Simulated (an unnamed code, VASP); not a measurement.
# CoO: VASP beside the unnamed code, part 2 of 2

One calculation is typed for both programs; each brings its own data sets. How far apart do they land? The cell is taken from a series of runs on this material, whose earlier steps may have relaxed, scaled, displaced or heated it; both programs get it as it stands.

VASP 6.6.1 and the unnamed code.

So far: Set-up; the unnamed code: single point, PBE, pair 1; VASP: single point, PBE, pair 1; Side by side.

In doubt: warnings of the run leave room for a lower electronic state (step 8), so energies may not be the lowest and differences between runs may mislead.

### Step 5. The unnamed code: single point, PBEsol

Level of this step: the unnamed code beside VASP: Kohn-Sham DFT, plane waves, PBEsol (unnamed code).

With cell and atoms fixed, the geometry can't cause a difference; cores, projectors, grids and the points listed under the comparison can.

The cell is taken from a series of runs on this material, whose earlier steps may have relaxed, scaled, displaced or heated it; both programs get it as it stands.

File input.yaml:

```yaml
crystal:
  lattice:
    - [-1.505469545, -0.869183247, -2.439926906]
    - [-1.505469545, 2.607549741, 0.0]
    - [3.01093909, 1.738366494, -2.439926906]
  atoms:
    - { symbol: Co, position: [0.5, 0.5, 0.5], spin: 3.0 }
    - { symbol: Co, position: [0.0, 0.0, 0.0], spin: 3.0 }
    - { symbol: O, position: [0.5, 0.5, 0.0] }
    - { symbol: O, position: [0.0, 0.0, 0.5] }
magnetization:
  spin_polarized: true
kpoints:
  mp_grid: { grid: [9, 9, 6] }
hamiltonian:
  xc: pbesol
scf:
  occupations: { method: fermi_dirac, width: 0.05 }
output:
  eigenvalues: true
```

Command:

```bash
$ dft run input.yaml --threads 4 --pin off --max-ram 8192MiB --backend cpu --events-out ev --progress --plain --runs-dir out
```

Numbers of over 12 decimals in the logs are rounded to 6 here.

Output:

```text
[...]
Crystal: 4 atoms, lattice volume = 38.313 Å³
Basis set: ecut = 420 eV, 723 PW (Γ)
Bands: 32, of which v1, the nominal top of the filled ones, is band 23 counted from 1 (22 counted from 0)
Symmetry: 8 space group operations
[...]
k-points: 140 of 486
[...]
Starting moments: Σ|m| = 6 μB on 2 of 4 sites
[...]
k-point 0 ↑: bands = [... 19 lower, 10.7906, 10.7924, 10.8304, 11.0353, 11.5645, 11.8458, 11.8542, 14.7752, ... 5 higher]
  k-point 1 ↑: bands = [... 19 lower, 11.0105, 11.2717, 11.2967, 11.5970, 11.7563, 11.9022, 11.9124, 15.4712, ... 5 higher]
  k-point 2 ↑: bands = [... 19 lower, 10.9431, 11.7178, 11.7391, 11.9929, 12.0067, 12.0092, 12.0556, 17.0357, ... 5 higher]
  k-point 139 ↓: bands = [... 19 lower, 14.1040, 14.1468, 14.1510, 14.5459, 14.7217, 14.9293, 14.9942, 20.9221, ... 5 higher]
[key lines of the parts left out:]
SCF converged after 12 iterations
Magnetization: 5.8534 μB (25.9267 up, 20.0733 down)
Free energy (F): -11304.539719 eV
Fermi energy:    13.983210 eV
```

Run time: 8 s. Hardware: 4 threads of Arm Neoverse V1, shared host; peak memory 0.54 GiB.

### Step 6. VASP: single point, PBEsol

The same cell, functional, mesh and smearing now go to VASP, with its own data sets.

File INCAR:

```
SYSTEM = CoO
PREC = Accurate
ENCUT = 520
EDIFF = 1E-06
NELM = 200
ISMEAR = -1
SIGMA = 0.05
LREAL = .FALSE.
ALGO = Normal
GGA = PS
NBANDS = 27
ISPIN = 2
MAGMOM = 2.48 2.48 0.33 0.33
LASPH = .TRUE.
LMAXMIX = 4
LORBIT = 11
LWAVE = .FALSE.
LCHARG = .FALSE.
ISIF = 2
GGA_COMPAT = .FALSE.
KPAR = 2
```

File POSCAR:

```
CoO
1.0
   -1.5054695450     -0.8691832470     -2.4399269060
   -1.5054695450      2.6075497410      0.0000000000
    3.0109390900      1.7383664940     -2.4399269060
Co O
2 2
Direct
    0.5000000000      0.5000000000      0.5000000000
    0.0000000000      0.0000000000      0.0000000000
    0.5000000000      0.5000000000      0.0000000000
    0.0000000000      0.0000000000      0.5000000000
```

File KPOINTS:

```
Automatic mesh
0
Gamma
9 9 6
0 0 0
```

PAW data sets: Co and O (PBE family, release 64).

Command:

```bash
$ mpirun -np 2 vasp_std
```

Output:

```text
[banner, memory and clock lines left out]
running    2 mpi-ranks, on    1 nodes
[...]
|                                                                             |
|               ----> ADVICE to this user running VASP <----                  |
|                                                                             |
|     You enforced a specific xc type in the INCAR file but a different       |
|     [... a line on the potential file left out ...]
|     I HOPE YOU KNOW WHAT YOU ARE DOING!                                     |
|                                                                             |

 LDA part: xc-table for (Slater+PW92), standard interpolation
 POSCAR, INCAR and KPOINTS ok, starting setup
[...]
entering main loop
       N       E                     dE             d eps       ncg     rms          rms(c)
DAV:   1     0.241591726826E+03    0.24159E+03   -0.13501E+04 15416   0.134E+03
DAV:   2    -0.794970824360E+01   -0.24954E+03   -0.22368E+03 15655   0.318E+02
DAV:   3    -0.323396939346E+02   -0.24390E+02   -0.22838E+02 16702   0.110E+02
DAV:   4    -0.328906199399E+02   -0.55093E+00   -0.54873E+00 16797   0.169E+01
[...]
DAV:  17    -0.279443996721E+02    0.57875E-06   -0.11020E-05 20186   0.401E-02    0.153E-02
DAV:  18    -0.279443986509E+02    0.10212E-05   -0.18637E-06  9767   0.219E-02    0.472E-03
DAV:  19    -0.279443986478E+02    0.31687E-08   -0.61734E-07  8338   0.713E-03
   1 F= -.27944399E+02 E0= -.27910629E+02  d E =-.675400E-01  mag=     5.7874
```

OUTCAR, selected parts (step 6):

```text
  Total       -2.3425846     -2.3459749     -2.4255976      0.0029360     -0.0034632     -0.0059994
  in kB      -97.9635448    -98.1053201   -101.4350266      0.1227811     -0.1448266     -0.2508853
  external PRESSURE =     -99.1679638 kB  Pullay stress =       0.0000000 kB

 POSITION                                       TOTAL-FORCE (eV/Angst)
 -----------------------------------------------------------------------------------
      0.00000      1.73837     -2.43993         0.000000      0.000000      0.000000
      0.00000      0.00000      0.00000        -0.000000      0.000000      0.000000
     -1.50547      0.86918     -1.21996        -0.000000     -0.000000     -0.000000
      1.50547      0.86918     -1.21996         0.000000      0.000000     -0.000000
 -----------------------------------------------------------------------------------
    total drift:                               -0.000000     -0.000000      0.000000

  FREE ENERGIE OF THE ION-ELECTRON SYSTEM (eV)
  ---------------------------------------------------
  free  energy   TOTEN  =       -27.9443986478 eV

  energy  without entropy=      -27.8768586226  energy(sigma->0) =      -27.91062864

 magnetization (x)
# of ion       s       p       d       tot
------------------------------------------
    1        0.020   0.018   2.499   2.536
    2        0.020   0.018   2.499   2.536
    3        0.029   0.276   0.000   0.305
    4        0.029   0.276   0.000   0.305
--------------------------------------------------
tot          0.099   0.587   4.998   5.683

[... 2 parts as in an earlier step ...]

[... 1 further part left out ...]
[key lines of the parts left out:]
E-fermi :   7.9451
```

The run ends at a pressure of -9.92 GPa.

### Step 7. Comparison

What differs besides the data sets and the points named for the pairs above, as far as they apply: the data sets hold 46 valence electrons in the unnamed code (on its default PAW (the set named soft_2) files) and 30 in VASP; the unnamed code makes its cores anew for this functional, VASP keeps those of its PBE data sets. Total energies have different zeros and are not compared.

The two programs side by side:

```tsv
quantity	unnamed code	VASP	difference
total moment (μB)	5.85	5.79	+0.07
moment on Co1 (μB)	2.48	2.54	-0.06
moment on Co2 (μB)	2.48	2.54	-0.06
moment on O3 (μB)	0.33	0.30	+0.03
moment on O4 (μB)	0.33	0.30	+0.03
```

### Step 8. The unnamed code: single point, PBE, pair 3

A single point takes one fixed geometry, so differences don't come from the geometry; what else differs is listed under the comparison.

The cell is taken from a series of runs on this material, whose earlier steps may have relaxed, scaled, displaced or heated it; both programs get it as it stands.

input.yaml, the sections that differ from step 5:

```yaml
crystal:
  lattice:
    - [1.505469545, 0.869183247, 2.439926906]
    - [1.505469545, -0.869183247, -2.439926906]
    - [-1.505469545, 4.345916235, -2.439926906]
  atoms:
    - { symbol: Co, position: [0.0, 0.5, 0.5], spin: 3.0 }
    - { symbol: Co, position: [0.0, 0.0, 0.0], spin: 3.0 }
    - { symbol: O, position: [0.5, 0.75, 0.25] }
    - { symbol: O, position: [0.5, 0.25, 0.75] }
kpoints:
  mp_grid: { grid: [10, 10, 10] }
hamiltonian:
  xc: pbe
# magnetization, scf, output: as in step 5
```

Command:

```bash
$ dft run input.yaml --threads 4 --pin off --max-ram 8192MiB --backend cpu --events-out ev --progress --plain --runs-dir out
```

Output:

```text
[...]
Crystal: 4 atoms, lattice volume = 38.313 Å³
Basis set: ecut = 420 eV, 707 PW (Γ)
Bands: 32, of which v1, the nominal top of the filled ones, is band 23 counted from 1 (22 counted from 0)
Symmetry: 8 space group operations
[...]
k-points: 282 of 1000
[...]
Starting moments: Σ|m| = 6 μB on 2 of 4 sites
[...]
k-point 0 ↑: bands = [... 19 lower, 10.9527, 11.0041, 11.6874, 11.7273, 12.2467, 14.1626, 14.1738, 15.0173, ... 5 higher]
  k-point 1 ↑: bands = [... 19 lower, 11.3004, 11.3306, 11.6679, 11.7075, 12.2132, 14.1155, 14.1259, 15.2093, ... 5 higher]
  k-point 2 ↑: bands = [... 19 lower, 11.6114, 11.6505, 11.7798, 11.8025, 12.1208, 13.9780, 13.9858, 15.7035, ... 5 higher]
  k-point 281 ↓: bands = [... 19 lower, 14.2007, 14.2096, 14.2521, 14.6247, 15.0943, 16.8182, 16.8185, 19.3098, ... 5 higher]
[key lines of the parts left out:]
SCF converged after 13 iterations
Magnetization: 5.8177 μB (25.9089 up, 20.0911 down)
Free energy (F): -11384.233593 eV
Fermi energy:    14.067635 eV
```

It took 18 s on 4 threads of Arm Neoverse V1, shared host; peak memory 0.76 GiB.

### Step 9. VASP: single point, PBE, pair 3

The same cell, functional, mesh and smearing now go to VASP, with its own data sets.

Edit INCAR of step 6 so:

```diff
@@ -9,6 +9,6 @@
 ALGO = Normal
-GGA = PS
+GGA = PE
 NBANDS = 27
 ISPIN = 2
-MAGMOM = 2.48 2.48 0.33 0.33
+MAGMOM = 2.48 2.48 0.31 0.31
 LASPH = .TRUE.
```

File POSCAR:

```
CoO
1.0
    1.5054695450      0.8691832470      2.4399269060
    1.5054695450     -0.8691832470     -2.4399269060
   -1.5054695450      4.3459162350     -2.4399269060
Co O
2 2
Direct
    0.0000000000      0.5000000000      0.5000000000
    0.0000000000      0.0000000000      0.0000000000
    0.5000000000      0.7500000000      0.2500000000
    0.5000000000      0.2500000000      0.7500000000
```

File KPOINTS:

```
Automatic mesh
0
Gamma
10 10 10
0 0 0
```

Command:

```bash
$ mpirun -np 2 vasp_std
```

Output:

```text
[... set-up lines as in an earlier step ...]
 entering main loop
       N       E                     dE             d eps       ncg     rms          rms(c)
DAV:   1     0.243249606536E+03    0.24325E+03   -0.13548E+04 31168   0.135E+03
DAV:   2    -0.623652523313E+01   -0.24949E+03   -0.22301E+03 31629   0.318E+02
DAV:   3    -0.306753572439E+02   -0.24439E+02   -0.22953E+02 34034   0.110E+02
DAV:   4    -0.312129345761E+02   -0.53758E+00   -0.53570E+00 32597   0.167E+01
[...]
DAV:  14    -0.261280620972E+02    0.20295E-05   -0.66062E-05 42336   0.812E-02    0.265E-02
DAV:  15    -0.261280643325E+02   -0.22353E-05   -0.13335E-05 33622   0.270E-02    0.133E-02
DAV:  16    -0.261280651439E+02   -0.81140E-06   -0.32644E-06 17274   0.144E-02
   1 F= -.26128065E+02 E0= -.26093236E+02  d E =-.696583E-01  mag=     5.7508
```

Parts of OUTCAR (step 9):

```text
  Total       -0.1056440     -0.0998634     -0.2032658      0.0000000      0.0043907      0.0000000
  in kB       -4.4178829     -4.1761453     -8.5002862      0.0000000      0.1836119      0.0000000
  external PRESSURE =      -5.6981048 kB  Pullay stress =       0.0000000 kB

 POSITION                                       TOTAL-FORCE (eV/Angst)
 -----------------------------------------------------------------------------------
      0.00000      1.73837     -2.43993        -0.000000      0.000000     -0.000000
      0.00000      0.00000      0.00000        -0.000000      0.000000     -0.000000
      1.50547      0.86918     -1.21996         0.000000      0.000000      0.000000
      0.00000      3.47673     -1.21996        -0.000000     -0.000000     -0.000000
 -----------------------------------------------------------------------------------
    total drift:                                0.000000     -0.000000     -0.000000

  FREE ENERGIE OF THE ION-ELECTRON SYSTEM (eV)
  ---------------------------------------------------
  free  energy   TOTEN  =       -26.1280651439 eV

  energy  without entropy=      -26.0584068141  energy(sigma->0) =      -26.09323598

 magnetization (x)
# of ion       s       p       d       tot
------------------------------------------
    1        0.021   0.018   2.498   2.536
    2        0.021   0.018   2.498   2.536
    3        0.029   0.261   0.000   0.290
    4        0.029   0.261   0.000   0.290
--------------------------------------------------
tot          0.099   0.558   4.996   5.652

[... 3 further parts left out ...]
[key lines of the parts left out:]
E-fermi :   8.0250
```

The run ends at a pressure of -0.57 GPa.

### Step 10. Comparison

What differs besides the data sets and the points named for the pairs above, as far as they apply: the data sets hold 46 valence electrons in the unnamed code (on its default PAW (the set named soft_2) files) and 30 in VASP. Total energies have different zeros and are not compared.

The two programs side by side:

```tsv
quantity	unnamed code	VASP	difference
total moment (μB)	5.82	5.75	+0.07
moment on Co1 (μB)	2.48	2.54	-0.06
moment on Co2 (μB)	2.48	2.54	-0.06
moment on O3 (μB)	0.32	0.29	+0.03
moment on O4 (μB)	0.32	0.29	+0.03
```

### Step 11. Summary of results

```
difference in total moment (single point, PBE, pair 1) : 0.073 μB
difference in total moment (single point, PBEsol)      : 0.066 μB
difference in total moment (single point, PBE, pair 3) : 0.067 μB
```

The difference in total moment is 0.073 μB (single point, PBE, pair 1). The data sets hold unlike numbers of valence electrons (46 in the unnamed code and 30 in VASP), so part of the differences may come from the potentials. 5 further pairs of this series are not shown here. Such differences can come from data sets, numerical settings and the points named under the comparisons, not from the functional's error against experiment.

[Lines on the potential files, build, host, timing and source positions are cut from VASP's logs without a mark.]

[Logs are printed without paths, hosts, clocks, repeated set-up lines and the standing remarks that a program may print on its own settings, such as how far it seeks lower states.]

[Hosts, paths, dates, database ids (printed as entryN), source tags and the programs' standing remarks are cut or masked in the printed files.]

[VASP runs that did not converge can be left out without a line of their own.]
